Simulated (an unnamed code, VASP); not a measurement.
# Cross-check of Ta2Se between VASP and the unnamed code, part 2 of 2

One calculation is typed for both programs; each brings its own data sets. How far apart do they land? The structure shown comes from an earlier run, which isn't shown and may have moved the atoms alone.

VASP 6.6.1 and the unnamed code.

So far: The starting structure; the unnamed code: elastic constants, LDA.

### Step 3. VASP: elastic constants, LDA

Level of this step: LDA; plane waves and PAW (Ta_pv, Se) (VASP).

The same cell, functional (in two slightly different forms), mesh and smearing now go to VASP, with its own data sets.

Lines of VASP's logs that name or quote its potential files are left out.

Contents of INCAR:

```
SYSTEM = Ta2Se
PREC = Accurate
ENCUT = 500
EDIFF = 1E-08
NELM = 120
ISMEAR = 0
SIGMA = 0.1
LREAL = .FALSE.
ALGO = Normal
GGA = PW92
NBANDS = 34
LASPH = .TRUE.
LORBIT = 11
LWAVE = .FALSE.
LCHARG = .FALSE.
ISIF = 3
IBRION = 6
NFREE = 2
POTIM = 0.015
NSW = 1
GGA_COMPAT = .FALSE.
KPAR = 2
```

Contents of POSCAR:

```
Ta2Se
1.0
    3.3371014829      0.0000000000      0.0000000000
    0.0000000000      3.3371014829      0.0000000000
    0.0000000000      0.0000000000      9.7232293592
Ta Se
4 2
Direct
    0.5000000000      0.0000000000      0.7580648283
    0.0000000000      0.5000000000      0.2419351717
    0.5000000000      0.0000000000      0.0759674402
    0.0000000000      0.5000000000      0.9240325598
    0.5000000000      0.0000000000      0.3649947478
    0.0000000000      0.5000000000      0.6350052522
```

Contents of KPOINTS:

```
Automatic mesh
0
Gamma
6 6 2
0 0 0
```

The projector-augmented-wave data sets are Ta_pv and Se (LDA family, release 64).

Run with:

```bash
> mpirun -np 2 vasp_std
```

Numbers of over 12 decimals in the logs are rounded to 6 here.

What it wrote:

```text
[banner, memory and clock lines left out]
running    2 mpi-ranks, on    1 nodes
 distrk:  each k-point on    1 cores,    2 groups
 distr:  one band on    1 cores,    1 groups

 POSCAR found type information on POSCAR TaSe
 POSCAR found :  2 types and       6 ions
|                                                                             |
|               ----> ADVICE to this user running VASP <----                  |
|                                                                             |
|     You enforced a specific xc type in the INCAR file but a different       |
|     [... a line on the potential file left out ...]
|     I HOPE YOU KNOW WHAT YOU ARE DOING!                                     |
|                                                                             |

 LDA part: xc-table for (Slater(with rela. corr.)+PW92), standard interpolation
 POSCAR, INCAR and KPOINTS ok, starting setup
 FFT: planning ... GRIDC
 FFT: planning ... GRID_SOFT
 FFT: planning ... GRID
 WAVECAR not read
 entering main loop
       N       E                     dE             d eps       ncg     rms          rms(c)
DAV:   1     0.506432688823E+03    0.50643E+03   -0.30179E+04  1360   0.160E+03
DAV:   2    -0.392758675081E+02   -0.54571E+03   -0.53648E+03  1544   0.448E+02
DAV:   3    -0.658691448318E+02   -0.26593E+02   -0.26257E+02  1776   0.851E+01
DAV:   4    -0.664997069946E+02   -0.63056E+00   -0.62632E+00  1736   0.119E+01
DAV:   5    -0.665151909711E+02   -0.15484E-01   -0.15377E-01  1864   0.158E+00    0.309E+01
DAV:   6    -0.637113313951E+02    0.28039E+01   -0.26887E+01  1798   0.312E+01    0.151E+01
DAV:   7    -0.634132231620E+02    0.29811E+00   -0.20535E+01  1788   0.169E+01    0.857E+00
DAV:   8    -0.625083316078E+02    0.90489E+00   -0.54025E+00  1772   0.136E+01    0.936E-01
DAV:   9    -0.625281365504E+02   -0.19805E-01   -0.28807E-01  1660   0.297E+00    0.605E-01
DAV:  10    -0.625267575634E+02    0.13790E-02   -0.11576E-02  1752   0.582E-01    0.242E-01
DAV:  11    -0.625263549088E+02    0.40265E-03   -0.11540E-03  1684   0.185E-01    0.873E-02
DAV:  12    -0.625263355302E+02    0.19379E-04   -0.10127E-04  1762   0.581E-02    0.173E-02
DAV:  13    -0.625263350021E+02    0.52807E-06   -0.10060E-05  1692   0.191E-02    0.584E-03
DAV:  14    -0.625263348289E+02    0.17326E-06   -0.10213E-06  1718   0.534E-03    0.242E-03
DAV:  15    -0.625263348122E+02    0.16637E-07   -0.17287E-07  1756   0.219E-03    0.642E-04
DAV:  16    -0.625263348113E+02    0.92587E-09   -0.11465E-08  1102   0.677E-04
   1 F= -.62526335E+02 E0= -.62520820E+02  d E =-.110300E-01
[... from here on, the cycles between the ionic steps are left out ...]
   2 F= -.62509183E+02 E0= -.62504273E+02  d E =-.981953E-02
  18 F= -.62525105E+02 E0= -.62519581E+02  d E =-.110484E-01
  19 F= -.62525105E+02 E0= -.62519581E+02  d E =-.110484E-01
  20 F= -.62523708E+02 E0= -.62518149E+02  d E =-.111174E-01
  21 F= -.62524448E+02 E0= -.62518901E+02  d E =-.110946E-01
  22 F= -.62525548E+02 E0= -.62520028E+02  d E =-.110396E-01
  23 F= -.62525548E+02 E0= -.62520028E+02  d E =-.110396E-01
  24 F= -.62525893E+02 E0= -.62520312E+02  d E =-.111620E-01
 Finite differences progress:
  Degree of freedom:  12/ 12
  Displacement:        1/  2
  Total:              23/ 24
 bond charge predicted
       N       E                     dE             d eps       ncg     rms          rms(c)
DAV:   1    -0.625214721148E+02    0.44206E-02   -0.77203E-01  1420   0.265E+00    0.442E-01
DAV:   2    -0.625246617727E+02   -0.31897E-02   -0.35460E-02  1742   0.606E-01    0.148E-01
DAV:   3    -0.625246063537E+02    0.55419E-04   -0.55650E-04  1670   0.120E-01    0.103E-01
DAV:   4    -0.625246139992E+02   -0.76456E-05   -0.58202E-04  1792   0.152E-01    0.495E-02
DAV:   5    -0.625245785276E+02    0.35472E-04   -0.43367E-04  1772   0.118E-01    0.138E-02
DAV:   6    -0.625245771260E+02    0.14016E-05   -0.22410E-05  1704   0.279E-02    0.910E-03
DAV:   7    -0.625245763003E+02    0.82566E-06   -0.33119E-06  1734   0.108E-02    0.590E-03
DAV:   8    -0.625245761264E+02    0.17391E-06   -0.10853E-06  1664   0.528E-03    0.239E-03
DAV:   9    -0.625245761159E+02    0.10541E-07   -0.14383E-07  1560   0.254E-03    0.637E-04
DAV:  10    -0.625245761147E+02    0.11614E-08   -0.12103E-08  1034   0.734E-04
  25 F= -.62524576E+02 E0= -.62519106E+02  d E =-.109394E-01
 Finite differences progress:
  Degree of freedom:  12/ 12
  Displacement:        2/  2
  Total:              24/ 24
```

Hardware: 2 MPI ranks of AMD EPYC 7B13 (Zen 3), shared host.

Parts of OUTCAR (step 3):

```text
ion  position               nearest neighbor table
   1  0.500  0.000  0.758-   6 2.65   6 2.65   6 2.65   6 2.65   4 2.86   4 2.86   4 2.86   4 2.86
                             3 3.09
   2  0.000  0.500  0.242-   5 2.65   5 2.65   5 2.65   5 2.65   3 2.86   3 2.86   3 2.86   3 2.86
                             4 3.09
   3  0.500  0.000  0.076-   4 2.78   4 2.78   4 2.78   4 2.78   5 2.81   2 2.86   2 2.86   2 2.86
                             2 2.86   1 3.09
   4  0.000  0.500  0.924-   3 2.78   3 2.78   3 2.78   3 2.78   6 2.81   1 2.86   1 2.86   1 2.86
                             1 2.86   2 3.09
   5  0.500  0.000  0.365-   2 2.65   2 2.65   2 2.65   2 2.65   3 2.81
   6  0.000  0.500  0.635-   1 2.65   1 2.65   1 2.65   1 2.65   4 2.81

  LATTYP: Found a simple tetragonal cell.
 ALAT       =     3.3371014829
 C/A-ratio  =     2.9136750587

 Subroutine GETGRP returns: Found 16 space group operations
 (whereof  8 operations were pure point group operations)

The static configuration has the point symmetry D_2d.
 The point group associated with its full space group is D_4h.

 Found     20 irreducible k-points:

   k-points           NKPTS =     20   k-points in BZ     NKDIM =     20   number of bands    NBANDS=     34

   dimension x,y,z NGX =    24 NGY =   24 NGZ =   72
   dimension x,y,z NGXF=    48 NGYF=   48 NGZF=  144

   ENCUT  =  500.0 eV  36.75 Ry    6.06 a.u.   6.08  6.08 17.73*2*pi/ulx,y,z

   NELECT =      56.0000    total number of electrons

 k-points in reciprocal lattice and weights: Automatic mesh
   0.00000000  0.00000000  0.00000000       0.014
   0.16666667  0.00000000  0.00000000       0.056
   0.33333333  0.00000000  0.00000000       0.056
   0.50000000  0.00000000  0.00000000       0.028
   0.16666667  0.16666667  0.00000000       0.056
   0.33333333  0.16666667  0.00000000       0.111
   0.50000000  0.16666667  0.00000000       0.056
   0.33333333  0.33333333  0.00000000       0.056
   0.50000000  0.33333333  0.00000000       0.056
[...]
0.50000000  0.33333333  0.50000000       0.056
   0.50000000  0.50000000  0.50000000       0.014

 average (electrostatic) potential at core
       1 -36.8530       2 -36.8520       3 -35.9111       4 -35.9123       5 -58.9597
       6 -58.9483

 E-fermi :   6.7054

 k-point     1 :       0.0000    0.0000    0.0000
  band No.  band energies     occupation
    ...
     22       3.5837      2.00000
     23       4.1120      2.00000
     24       4.1120      2.00000
     25       5.3441      2.00000
     26       6.4201      1.99995
     27       6.8640      0.02485
     28       6.8640      0.02485
     29       7.0638      0.00000
     30       7.0638      0.00000
     31       7.3475      0.00000
    ...

 k-point     2 :       0.1667    0.0000    0.0000
  band No.  band energies     occupation
    ...
     24       4.3942      2.00000
     25       5.5786      2.00000
     26       5.8498      2.00000
     27       6.2161      2.00000
     28       6.5177      1.99206
     29       6.9851      0.00008
     30       7.0532      0.00000
     31       7.3492      0.00000
     32       7.9901      0.00000
     33       8.2342      0.00000
    ...

 k-point     3 :       0.3333    0.0000    0.0000
  band No.  band energies     occupation
    ...
     25       5.1226      2.00000
     26       5.2423      2.00000
     27       6.2341      2.00000
     28       6.4478      1.99973
     29       6.7033      1.02269
     30       6.8435      0.05080
     31       7.7935      0.00000
     32       8.0674      0.00000
     33       8.2617      0.00000
     34       8.5136      0.00000

 Eigenvectors and eigenvalues of the dynamical matrix
 ----------------------------------------------------

   1 f  =    6.623955 THz    41.619535 2PiTHz  220.951344 cm-1    27.394463 meV
             X         Y         Z           dx          dy          dz
      1.668551  0.000000  7.370838     0.000000    0.000000   -0.102364
      0.000000  1.668551  2.352391    -0.000000   -0.000000    0.102364
      1.668551  0.000000  0.738649     0.000000    0.000000    0.498677
      0.000000  1.668551  8.984581    -0.000000   -0.000000   -0.498677
      1.668551  0.000000  3.548928     0.000000   -0.000000   -0.490758
      0.000000  1.668551  6.174302    -0.000000   -0.000000    0.490758

   2 f  =    5.868916 THz    36.875489 2PiTHz  195.765976 cm-1    24.271877 meV
             X         Y         Z           dx          dy          dz
      1.668551  0.000000  7.370838     0.000000    0.000000   -0.380111
      0.000000  1.668551  2.352391    -0.000000   -0.000000    0.380111
      1.668551  0.000000  0.738649     0.000000    0.000000   -0.456040
      0.000000  1.668551  8.984581    -0.000000   -0.000000    0.456040
      1.668551  0.000000  3.548928     0.000000    0.000000   -0.384114
      0.000000  1.668551  6.174302    -0.000000   -0.000000    0.384114

   3 f  =    5.864548 THz    36.848045 2PiTHz  195.620279 cm-1    24.253813 meV
             X         Y         Z           dx          dy          dz
      1.668551  0.000000  7.370838    -0.416774   -0.047284   -0.000000
      0.000000  1.668551  2.352391     0.416774    0.047284    0.000000
      1.668551  0.000000  0.738649    -0.161776   -0.018354   -0.000000
      0.000000  1.668551  8.984581     0.161776    0.018354    0.000000
      1.668551  0.000000  3.548928    -0.542009   -0.061492   -0.000000
      0.000000  1.668551  6.174302     0.542009    0.061492    0.000000

   4 f  =    5.864548 THz    36.848045 2PiTHz  195.620279 cm-1    24.253813 meV
             X         Y         Z           dx          dy          dz
      1.668551  0.000000  7.370838    -0.047284    0.416774   -0.000000
      0.000000  1.668551  2.352391     0.047284   -0.416774    0.000000
      1.668551  0.000000  0.738649    -0.018354    0.161776   -0.000000
      0.000000  1.668551  8.984581     0.018354   -0.161776    0.000000
      1.668551  0.000000  3.548928    -0.061492    0.542009   -0.000000
      0.000000  1.668551  6.174302     0.061492   -0.542009    0.000000

   5 f  =    5.743092 THz    36.084910 2PiTHz  191.568924 cm-1    23.751509 meV
             X         Y         Z           dx          dy          dz
      1.668551  0.000000  7.370838    -0.000000   -0.000000    0.134034
      0.000000  1.668551  2.352391     0.000000    0.000000    0.134034
      1.668551  0.000000  0.738649    -0.000000   -0.000000    0.284539
      0.000000  1.668551  8.984581     0.000000    0.000000    0.284539
      1.668551  0.000000  3.548928    -0.000000   -0.000000   -0.633303
      0.000000  1.668551  6.174302     0.000000    0.000000   -0.633303

   6 f  =    5.221832 THz    32.809736 2PiTHz  174.181556 cm-1    21.595751 meV
             X         Y         Z           dx          dy          dz
      1.668551  0.000000  7.370838     0.000000   -0.000000    0.526137
      0.000000  1.668551  2.352391     0.000000   -0.000000    0.526137
      1.668551  0.000000  0.738649     0.000000   -0.000000   -0.462472
      0.000000  1.668551  8.984581    -0.000000    0.000000   -0.462472
      1.668551  0.000000  3.548928    -0.000000    0.000000   -0.096432
      0.000000  1.668551  6.174302    -0.000000    0.000000   -0.096432

   7 f  =    5.086340 THz    31.958415 2PiTHz  169.662030 cm-1    21.035401 meV
             X         Y         Z           dx          dy          dz
      1.668551  0.000000  7.370838     0.360224   -0.101946   -0.000000
      0.000000  1.668551  2.352391     0.360224   -0.101946   -0.000000
      1.668551  0.000000  0.738649     0.020737   -0.005869    0.000000
      0.000000  1.668551  8.984581     0.020737   -0.005869    0.000000
      1.668551  0.000000  3.548928    -0.576829    0.163247    0.000000
      0.000000  1.668551  6.174302    -0.576829    0.163247    0.000000

   8 f  =    5.086340 THz    31.958415 2PiTHz  169.662030 cm-1    21.035401 meV
             X         Y         Z           dx          dy          dz
      1.668551  0.000000  7.370838    -0.101946   -0.360224   -0.000000
      0.000000  1.668551  2.352391    -0.101946   -0.360224   -0.000000
      1.668551  0.000000  0.738649    -0.005869   -0.020737    0.000000
      0.000000  1.668551  8.984581    -0.005869   -0.020737    0.000000
      1.668551  0.000000  3.548928     0.163247    0.576829    0.000000
      0.000000  1.668551  6.174302     0.163247    0.576829   -0.000000

   9 f  =    5.065010 THz    31.824393 2PiTHz  168.950531 cm-1    20.947187 meV
             X         Y         Z           dx          dy          dz
      1.668551  0.000000  7.370838     0.040105    0.012775   -0.000000
      0.000000  1.668551  2.352391    -0.040105   -0.012775   -0.000000
      1.668551  0.000000  0.738649     0.635387    0.202398    0.000000
      0.000000  1.668551  8.984581    -0.635387   -0.202398    0.000000
      1.668551  0.000000  3.548928    -0.220486   -0.070234   -0.000000
      0.000000  1.668551  6.174302     0.220486    0.070234    0.000000

  10 f  =    5.065010 THz    31.824393 2PiTHz  168.950531 cm-1    20.947187 meV
             X         Y         Z           dx          dy          dz
      1.668551  0.000000  7.370838    -0.012775    0.040105    0.000000
      0.000000  1.668551  2.352391     0.012775   -0.040105    0.000000
      1.668551  0.000000  0.738649    -0.202398    0.635387   -0.000000
      0.000000  1.668551  8.984581     0.202398   -0.635387   -0.000000
      1.668551  0.000000  3.548928     0.070234   -0.220486   -0.000000
      0.000000  1.668551  6.174302    -0.070234    0.220486   -0.000000

  11 f  =    3.214325 THz    20.196203 2PiTHz  107.218358 cm-1    13.293376 meV
             X         Y         Z           dx          dy          dz
      1.668551  0.000000  7.370838    -0.000000   -0.000000    0.587399
      0.000000  1.668551  2.352391    -0.000000   -0.000000   -0.587399
      1.668551  0.000000  0.738649     0.000000    0.000000   -0.208205
      0.000000  1.668551  8.984581     0.000000    0.000000    0.208205
      1.668551  0.000000  3.548928    -0.000000   -0.000000   -0.334086
      0.000000  1.668551  6.174302     0.000000   -0.000000    0.334086

  12 f  =    2.838195 THz    17.832907 2PiTHz   94.672003 cm-1    11.737827 meV
             X         Y         Z           dx          dy          dz
      1.668551  0.000000  7.370838     0.109394    0.377852    0.000000
      0.000000  1.668551  2.352391     0.109394    0.377852   -0.000000
      1.668551  0.000000  0.738649    -0.150817   -0.520928   -0.000000
      0.000000  1.668551  8.984581    -0.150817   -0.520928   -0.000000
      1.668551  0.000000  3.548928     0.062894    0.217239   -0.000000
      0.000000  1.668551  6.174302     0.062894    0.217239    0.000000

  13 f  =    2.838195 THz    17.832907 2PiTHz   94.672003 cm-1    11.737827 meV
             X         Y         Z           dx          dy          dz
      1.668551  0.000000  7.370838     0.377852   -0.109394   -0.000000
      0.000000  1.668551  2.352391     0.377852   -0.109394    0.000000
      1.668551  0.000000  0.738649    -0.520928    0.150817    0.000000
      0.000000  1.668551  8.984581    -0.520928    0.150817   -0.000000
      1.668551  0.000000  3.548928     0.217239   -0.062894   -0.000000
      0.000000  1.668551  6.174302     0.217239   -0.062894    0.000000
    [... 43 further lines ...]
      1.668551  0.000000  3.548928     0.255835   -0.154981    0.000000
      0.000000  1.668551  6.174302     0.255835   -0.154981    0.000000

 ELASTIC MODULI CONTR FROM IONIC RELAXATION (kBar)
 Direction    XX          YY          ZZ          XY          YZ          ZX
 --------------------------------------------------------------------------------
 XX        -282.7683   -282.7683   -759.1294      0.0000     -0.0000     -0.0000
 YY        -282.7683   -282.7683   -759.1294      0.0000     -0.0000     -0.0000
 ZZ        -759.1294   -759.1294  -2353.4635      0.0000     -0.0000     -0.0000
 XY           0.0000      0.0000      0.0000      0.0000      0.0000      0.0000
 YZ          -0.0000     -0.0000     -0.0000      0.0000   -296.6898     -0.0000
 ZX          -0.0000     -0.0000     -0.0000      0.0000     -0.0000   -296.6896
 --------------------------------------------------------------------------------

 TOTAL ELASTIC MODULI (kBar)
 Direction    XX          YY          ZZ          XY          YZ          ZX
 --------------------------------------------------------------------------------
 XX        2960.9965   1363.1942    272.3340      0.0000     -0.0000     -0.0000
 YY        1363.1942   2960.9965    272.3340      0.0000     -0.0000     -0.0000
 ZZ         272.3340    272.3340    704.9317      0.0000     -0.0000     -0.0000
 XY           0.0000      0.0000      0.0000   1251.2833      0.0000      0.0000
 YZ          -0.0000     -0.0000     -0.0000      0.0000    316.8671     -0.0000
 ZX          -0.0000     -0.0000     -0.0000      0.0000     -0.0000    316.8675
 --------------------------------------------------------------------------------

 total charge
# of ion       s       p       d       tot
------------------------------------------
    1        0.328   6.165   2.455   8.949
    2        0.328   6.165   2.455   8.949
    3        0.365   6.188   2.487   9.040
    4        0.365   6.188   2.487   9.040
    5        1.470   2.387   0.079   3.936
    6        1.470   2.387   0.079   3.936
--------------------------------------------------
tot          4.327  29.480  10.043  43.850

[... 3 further parts left out ...]
```

CONTCAR:

```
Ta2Se
   1.00000000000000
     3.3371014829000001    0.0000000000000000    0.0000000000000000
     0.0000000000000000    3.3371014829000001    0.0000000000000000
     0.0000000000000000    0.0000000000000000    9.7232293591999994
  Ta              Se
     4     2
Direct
     0.5000000000000000    0.0000000000000000    0.7580648283000002
     0.0000000000000000    0.5000000000000000    0.2419351716999998
     0.5000000000000000    0.0000000000000000    0.0759674402000030
     0.0000000000000000    0.5000000000000000    0.9240325597999970
     0.4999999999999999    0.0000000000000000    0.3634520504670575
     0.0000000000000000    0.5000000000000000    0.6350052522000027
```

Levels, forces or a CONTCAR printed for this step are those of its last displaced cell, not of the structure at rest.

### Step 4. Comparison

Known differences besides the potentials themselves: the data sets hold 84 valence electrons in the unnamed code (on its PAW soft_1 files) and 56 in VASP; the cutoff is 260 eV in the unnamed code and 500 eV in VASP; VASP's log shows a relativistic correction to its local exchange, the unnamed code's none; VASP takes each elastic constant from one size of strain, the unnamed code from those that its log lists; the unnamed code's log warns that its cutoff lies below the recommended one. Total energies have different zeros and are not compared.

Both answers:

```csv
quantity,unnamed code,VASP,difference
C11 (GPa),291.8,296.1,-1.45 %
C22 (GPa),291.8,296.1,-1.45 %
C33 (GPa),99.4,70.5,+40.96 %
C12 (GPa),144.0,136.3,+5.63 %
C13 (GPa),33.8,27.2,+24.25 %
C23 (GPa),33.8,27.2,+24.25 %
C44 (GPa),35.6,31.7,+12.43 %
C55 (GPa),35.6,31.7,+12.43 %
C66 (GPa),131.0,125.1,+4.70 %
```

### Step 5. Other set-ups

Further runs change the set-up of one program: the unnamed code's method, potentials or start, or VASP's data sets, cutoff or form of LDA. The table gives the unnamed code less VASP for each quantity, since a change that brings one quantity closer may part another.

```csv
run,C11 (%),C22 (%),C33 (%),C12 (%),C13 (%),C23 (%)
as above,-1.5,-1.5,41,5.6,24,24
VASP with the data sets Ta_pv and Se_sv_GW and a cutoff of 620 eV,-1.4,-1.4,31,4.8,14,14
```

### Step 6. Results

| Quantity | Value |
| --- | --- |
| difference in C33 (elastic constants, LDA) | 41 % |

What this shows: The difference in C33 is 41 % (elastic constants, LDA), beyond the 5 % picked in this series as the mark of a large difference. The data sets hold unlike numbers of valence electrons (84 in the unnamed code and 56 in VASP), so part of the differences may come from the potentials. Elastic constants, LDA, VASP with the data sets Ta_pv and Se_sv_GW and a cutoff of 620 eV: the difference in C13 goes from 24 to 14 %; the difference in C23 goes from 24 to 14 %. How closely two codes agree says nothing of how well the functional describes the real material.

[Lines on the potential files, build, host, timing and source positions are cut from VASP's logs without a mark.]

[Logs are printed without paths, hosts, clocks, repeated set-up lines and the standing remarks that a program may print on its own settings, such as how far it seeks lower states.]

[Hosts, paths, dates, database ids (printed as entryN), source tags and the programs' standing remarks are cut or masked in the printed files.]

[VASP runs that did not converge can be left out without a line of their own.]
